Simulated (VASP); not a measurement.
# AlIr (Pm-3m) in VASP: single point with r2SCAN+D3(BJ)

Aim: the single point of AlIr with r2SCAN+D3(BJ).

All numbers are computed with VASP 6.6.1; they aren't measurements. Logs are shortened: lines on timing, memory, paths and dates and some standing lists are left out, and cuts for length are marked.

## 1. The cell of the first run

The structure is cubic, space group Pm-3m (No. 221). The conventional cell has a = 2.995 Å, b = 2.995 Å, c = 2.995 Å, α = 90.00°, β = 90.00°, γ = 90.00°. Within 3.4 Å of Al (site symmetry m-3m) lie 8 Ir at 2.59 Å and 6 Al at 2.99 Å. Within 3.4 Å of Ir (site symmetry m-3m) lie 8 Al at 2.59 Å and 6 Ir at 2.99 Å.

## 2. Single point, r2SCAN+D3(BJ)

POSCAR reads:

```
AlIr
1.0
    2.9945550000      0.0000000000      0.0000000000
    0.0000000000      2.9945550000      0.0000000000
    0.0000000000      0.0000000000      5.9891100000
Al Ir
2 2
Direct
    0.0000000000      0.0000000000      0.0000000000
    0.0000000000      0.0000000000      0.5000000000
    0.5000000000      0.5000000000      0.2500000000
    0.5000000000      0.5000000000      0.7500000000
```

INCAR.step1 reads:

```
SYSTEM = AlIr
PREC = Accurate
ENCUT = 550
ISMEAR = -1
SIGMA = 0.05
LREAL = .FALSE.
LASPH = .TRUE.
NELM = 120
NBANDS = 20
GGA = PE
ALGO = Normal
EDIFF = 1E-5
LWAVE = .TRUE.
LCHARG = .FALSE.
GGA_COMPAT = .FALSE.
```

INCAR.step2 reads:

```
SYSTEM = AlIr
PREC = Accurate
ENCUT = 550
EDIFF = 1E-6
ISMEAR = -1
SIGMA = 0.05
LREAL = .FALSE.
LASPH = .TRUE.
NELM = 120
ALGO = Normal
ISIF = 2
LWAVE = .FALSE.
LCHARG = .FALSE.
METAGGA = R2SCAN
LMIXTAU = .TRUE.
IVDW = 12
VDW_S6 = 1.0
VDW_S8 = 0.78981345
VDW_A1 = 0.49484001
VDW_A2 = 5.73083694
NBANDS = 20
ISTART = 1
GGA_COMPAT = .FALSE.
```

KPOINTS reads:

```
Automatic mesh
0
G
  6 6 3
  0 0 0
```

Potentials or basis: VASP PAW PBE potentials, release 64 (Al, Ir).

Run with:

```console
cat potpaw_PBE.64/Al/POTCAR potpaw_PBE.64/Ir/POTCAR > POTCAR
cp INCAR.step1 INCAR
mpirun -np 1 vasp_std > vasp.out
cp INCAR.step2 INCAR
mpirun -np 1 vasp_std > vasp.out
```

OUTCAR:

```text
SYSTEM = AlIr
   PREC = Accurate
   ENCUT = 550
   EDIFF = 1E-6
   ISMEAR = -1
   LREAL = .FALSE.
   LASPH = .TRUE.
   NELM = 120
   ISIF = 2
   METAGGA = R2SCAN
   IVDW = 12
   ISTART = 1
 IVDW          = 12

 ion  position               nearest neighbor table
   1  0.000  0.000  0.000-   3 2.59   4 2.59   3 2.59   4 2.59   3 2.59   4 2.59   3 2.59   4 2.59
                             2 2.99   2 2.99
   2  0.000  0.000  0.500-   3 2.59   4 2.59   3 2.59   4 2.59   3 2.59   4 2.59   3 2.59   4 2.59
                             1 2.99   1 2.99
   3  0.500  0.500  0.250-   1 2.59   2 2.59   1 2.59   2 2.59   1 2.59   2 2.59   1 2.59   2 2.59
                             4 2.99   4 2.99
   4  0.500  0.500  0.750-   1 2.59   2 2.59   1 2.59   2 2.59   1 2.59   2 2.59   1 2.59   2 2.59
                             3 2.99   3 2.99

  LATTYP: Found a simple tetragonal cell.
 ALAT       =     2.9945550000
 C/A-ratio  =     2.0000000000

  Lattice vectors:

 A1 = (   2.9945550000,   0.0000000000,   0.0000000000)
 A2 = (   0.0000000000,   2.9945550000,   0.0000000000)
 A3 = (   0.0000000000,   0.0000000000,   5.9891100000)

Analysis of symmetry for initial positions (statically):
=====================================================================
 Subroutine PRICEL returns following result:

  LATTYP: Found a simple cubic cell.
 ALAT       =     2.9945550000

  Lattice vectors:

 A1 = (   2.9945550000,   0.0000000000,   0.0000000000)
 A2 = (   0.0000000000,   2.9945550000,   0.0000000000)
 A3 = (   0.0000000000,   0.0000000000,   2.9945550000)

   2 primitive cells build up your supercell.

 Routine SETGRP: Setting up the symmetry group for a
 simple tetragonal supercell.

 Subroutine GETGRP returns: Found 16 space group operations
 (whereof 16 operations were pure point group operations)
 out of a pool of 16 trial point group operations.

The static configuration has the point symmetry D_4h.

Analysis of symmetry for dynamics (positions and initial velocities):
=====================================================================
 Subroutine PRICEL returns following result:

  LATTYP: Found a simple cubic cell.
 ALAT       =     2.9945550000

  Lattice vectors:

 A1 = (   2.9945550000,   0.0000000000,   0.0000000000)
 A2 = (   0.0000000000,   2.9945550000,   0.0000000000)
 A3 = (   0.0000000000,   0.0000000000,   2.9945550000)

   2 primitive cells build up your supercell.

 Routine SETGRP: Setting up the symmetry group for a
 simple tetragonal supercell.

 Subroutine GETGRP returns: Found 16 space group operations
 (whereof 16 operations were pure point group operations)
 out of a pool of 16 trial point group operations.

The dynamic configuration has the point symmetry D_4h.

 Subroutine INISYM returns: Found 16 space group operations
 (whereof 16 operations are pure point group operations),
 and found     2 'primitive' translations

----------------------------------------------------------------------------------------

                                     Primitive cell

  volume of cell :      26.8533

  direct lattice vectors                    reciprocal lattice vectors
     2.994555000  0.000000000  0.000000000     0.333939433  0.000000000  0.000000000
     0.000000000  2.994555000  0.000000000     0.000000000  0.333939433  0.000000000
     0.000000000  0.000000000  2.994555000     0.000000000  0.000000000  0.333939433

  length of vectors
     2.994555000  2.994555000  2.994555000     0.333939433  0.333939433  0.333939433

  position of ions in fractional coordinates (direct lattice)
     0.000000000  0.000000000  0.000000000
     0.500000000  0.500000000  0.500000000

  ion indices of the primitive-cell ions
   primitive index   ion index
                 1           1
                 2           3

----------------------------------------------------------------------------------------

 KPOINTS: Automatic mesh

Automatic generation of k-mesh.
 Grid dimensions read from file:
 generate k-points for:    6    6    3

 Generating k-lattice:

  Cartesian coordinates                     Fractional coordinates (reciprocal lattice)
     0.055656572  0.000000000  0.000000000     0.166666667  0.000000000  0.000000000
     0.000000000  0.055656572  0.000000000     0.000000000  0.166666667  0.000000000
     0.000000000  0.000000000  0.055656572     0.000000000  0.000000000  0.333333333

  Length of vectors
     0.055656572  0.055656572  0.055656572

  Shift w.r.t. Gamma in fractional coordinates (k-lattice)
     0.000000000  0.000000000  0.000000000

 Subroutine IBZKPT returns following result:
 ===========================================

 Found     20 irreducible k-points:

 Following reciprocal coordinates:
            Coordinates               Weight
  0.000000  0.000000  0.000000      1.000000
  0.166667  0.000000  0.000000      4.000000
  0.333333  0.000000  0.000000      4.000000
  0.500000  0.000000  0.000000      2.000000
  0.166667  0.166667  0.000000      4.000000
  0.333333  0.166667  0.000000      8.000000
[... 12 lines left out ...]
  0.500000  0.333333  0.333333      8.000000
  0.500000  0.500000  0.333333      2.000000
   k-points           NKPTS =     20   k-points in BZ     NKDIM =     20   number of bands    NBANDS=     20
   number of dos      NEDOS =    301   number of ions     NIONS =      4
   total plane-waves  NPLWV =  27648
   dimension x,y,z NGX =    24 NGY =   24 NGZ =   48
   dimension x,y,z NGXF=    48 NGYF=   48 NGZF=   96
   ions per type =               2   2
   NGX,Y,Z   is equivalent  to a cutoff of  13.32, 13.32, 13.32 a.u.
   NGXF,Y,Z  is equivalent  to a cutoff of  26.65, 26.65, 26.65 a.u.
 SYSTEM =  AlIr
   PREC   = accura    normal or accurate (medium, high low for compatibility)
   ISTART =      1    job   : 0-new  1-cont  2-samecut
   ICHARG =      0    charge: 1-file 2-atom 10-const
   ISPIN  =      1    spin polarized calculation?
   LNONCOLLINEAR =      F non collinear calculations
   LSORBIT =      F    spin-orbit coupling
   LASPH  =      T    aspherical Exc in radial PAW
   ENCUT  =  550.0 eV  40.42 Ry    6.36 a.u.   5.73  5.73 11.45*2*pi/ulx,y,z
   NELM   =    120;   NELMIN=  2; NELMDL=  0     # of ELM steps
   EDIFF  = 0.1E-05   stopping-criterion for ELM
   LREAL  =      F    real-space projection
   EDIFFG = 0.1E-04   stopping-criterion for IOM
   NSW    =      0    number of steps for IOM
   IBRION =     -1    ionic relax: 0-MD 1-quasi-New 2-CG
   NFREE  =      0    steps in history (QN), initial steepest desc. (CG)
   ISIF   =      2    stress and relaxation
   ISYM   =      2    0-nonsym 1-usesym 2-fastsym
   POTIM  = 0.5000    time-step for ionic-motion
   TEBEG  =    0.0;   TEEND  =   0.0 temperature during run
   PSTRESS=    0.0 pullay stress
   NELECT =      24.0000    total number of electrons
   NUPDOWN=      -1.0000    fix difference up-down
   EMIN   =  10.00;   EMAX   =-10.00  energy-range for DOS
   EFERMI =   0.00;   METHOD = LEGACY
   ISMEAR =    -1;   SIGMA  =   0.05  broadening in eV -4-tet -1-fermi 0-gaus
   EFERMI_NEDOS =   21; number of points for ismear=-14 and -15
   IALGO  =     38    algorithm
   IMIX   =      4    mixing-type and parameters
     AMIX     =   0.40;   BMIX     =  1.00
     AMIX_MAG =   1.60;   BMIX_MAG =  1.00
  volume/ion in A,a.u.               =      13.43        90.61
  Fermi-wavevector in a.u.,A,eV,Ry     =   1.251612  2.365203 21.313960  1.566532
  Thomas-Fermi vector in A             =   2.385551
   LORBIT       =      0    0 simple, 1 ext, 2 COOP (PROOUT), +10 PAW based schemes
   METAGGA = R2SCAN    functional components
   LHFCALC =     F    Hartree Fock is set to
   AEXX    =    0.0000 exact exchange contribution
   IVDW    =    12    specifies the selected vdW correction
   LEPSILON=     F    determine dielectric tensor
   LRPA    =     F    only Hartree local field effects (RPA)
 non-spin polarized calculation
  energy-cutoff  :      550.00
  volume of cell :       53.71
 maximum number of plane-waves:      1624
 NGX is ok and might be reduce to    24
   NGX = 11   NGY = 11   NGZ = 23

 number of electron      24.0000000 magnetization

 Free energy of the ion-electron system (eV)
  ---------------------------------------------------
  ext. energy  EPLUGINS =         0.00000000
  ---------------------------------------------------
  free energy    TOTEN  =      -122.36464766 eV

  energy without entropy =     -122.34943894  energy(sigma->0) =     -122.35704330

 E-fermi :  10.8985     XC(G=0): -13.7341

 val. band max:       10.8721664829   @ k =   0.5000   0.3333   0.3333
 cond. band min:      10.9707391973   @ k =   0.3333   0.0000   0.0000
 fundamental gap:      0.0985727144
 Fermi energy:        10.8985003345

 k-point     1 :       0.0000    0.0000    0.0000
  band No.  band energies     occupation
      1      -2.1448      2.00000
      2       1.6579      2.00000
      3       3.1511      2.00000
      4       4.6916      2.00000
      5       4.6916      2.00000
      6       5.5481      2.00000
[... 12 lines left out ...]
     19      20.3927      0.00000
     20      21.0918      0.00000

 k-point     2 :       0.1667    0.0000    0.0000
  band No.  band energies     occupation
      1      -1.5638      2.00000
      2       2.2986      2.00000
      3       2.9452      2.00000
      4       4.8583      2.00000
      5       4.8833      2.00000
      6       5.8725      2.00000
[... 12 lines left out ...]
     19      19.8298      0.00000
     20      21.3654      0.00000

 k-point     3 :       0.3333    0.0000    0.0000
  band No.  band energies     occupation
      1       0.0183      2.00000
      2       2.5073      2.00000
      3       3.8264      2.00000
      4       4.4913      2.00000
      5       5.3088      2.00000
      6       6.6897      2.00000
[... 12 lines left out ...]
     19      18.6666      0.00000
     20      21.2180      0.00000

 k-point     4 :       0.5000    0.0000    0.0000
  band No.  band energies     occupation
      1       1.6579      2.00000
      2       2.2856      2.00000
      3       3.1511      2.00000
      4       4.7984      2.00000
      5       5.5481      2.00000
      6       6.8207      2.00000
[... 337 lines left out ...]
 k-point    19 :       0.5000    0.3333    0.3333
  band No.  band energies     occupation
      1       2.7336      2.00000
      2       3.1632      2.00000
      3       4.2173      2.00000
      4       4.3134      2.00000
      5       4.3259      2.00000
      6       5.3385      2.00000
[... 12 lines left out ...]
     19      18.1185      0.00000
     20      18.5382      0.00000

 k-point    20 :       0.5000    0.5000    0.3333
  band No.  band energies     occupation
      1       2.5615      2.00000
      2       3.2068      2.00000
      3       4.0565      2.00000
      4       4.0565      2.00000
      5       5.3561      2.00000
      6       5.3561      2.00000
[... 12 lines left out ...]
     19      18.8327      0.00000
     20      19.3954      0.00000

------------------------ aborting loop because EDIFF is reached ----------------------------------------

 Edisp (eV)   -1.08754

 E8    (eV) :    -0.3962

  FORCE on cell =-STRESS in cart. coord.  units (eV):
  Direction    XX          YY          ZZ          XY          YZ          ZX
  --------------------------------------------------------------------------------------
  -------------------------------------------------------------------------------------
  Total      -0.88523    -0.88523    -0.88524     0.00000     0.00000     0.00000
  in kB     -26.40817   -26.40817   -26.40844     0.00000     0.00000     0.00000
  external pressure =      -26.41 kB  Pullay stress =        0.00 kB

 VOLUME and BASIS-vectors are now :
 -----------------------------------------------------------------------------
  energy-cutoff  :      550.00
  volume of cell :       53.71
      direct lattice vectors                 reciprocal lattice vectors
     2.994555000  0.000000000  0.000000000     0.333939433  0.000000000  0.000000000
     0.000000000  2.994555000  0.000000000     0.000000000  0.333939433  0.000000000
     0.000000000  0.000000000  5.989110000     0.000000000  0.000000000  0.166969717

 POSITION                                       TOTAL-FORCE (eV/Angst)
 -----------------------------------------------------------------------------------
      0.00000      0.00000      0.00000         0.000000      0.000000     -0.000000
      0.00000      0.00000      2.99456         0.000000      0.000000     -0.000000
      1.49728      1.49728      1.49728         0.000000      0.000000      0.000000
      1.49728      1.49728      4.49183        -0.000000     -0.000000     -0.000000
 -----------------------------------------------------------------------------------
    total drift:                                0.000000     -0.000000     -0.000000

  FREE ENERGIE OF THE ION-ELECTRON SYSTEM (eV)
  ---------------------------------------------------
  free  energy   TOTEN  =      -123.4521851987 eV

  energy  without entropy=     -123.4369764840  energy(sigma->0) =     -123.44458084
```

Run time: 85 s. Hardware: 1 thread of Intel Xeon 8259CL, shared host; peak memory 0.19 GiB.

What came out:

```
Free energy                : -123.4522 eV
Pressure                   : -2.6 GPa
Band gap on the k mesh     : zero (bands 12 and 13 overlap by 0.38 eV)
Dispersion energy per atom : -0.272 eV
```

Caveat: the PAW data sets were made with another functional, which shifts forces and pressure a little; spin-orbit coupling is left out, which moves the levels of the heavy elements.

The gap in the log of VASP goes by the Fermi energy; the results here count the filled bands.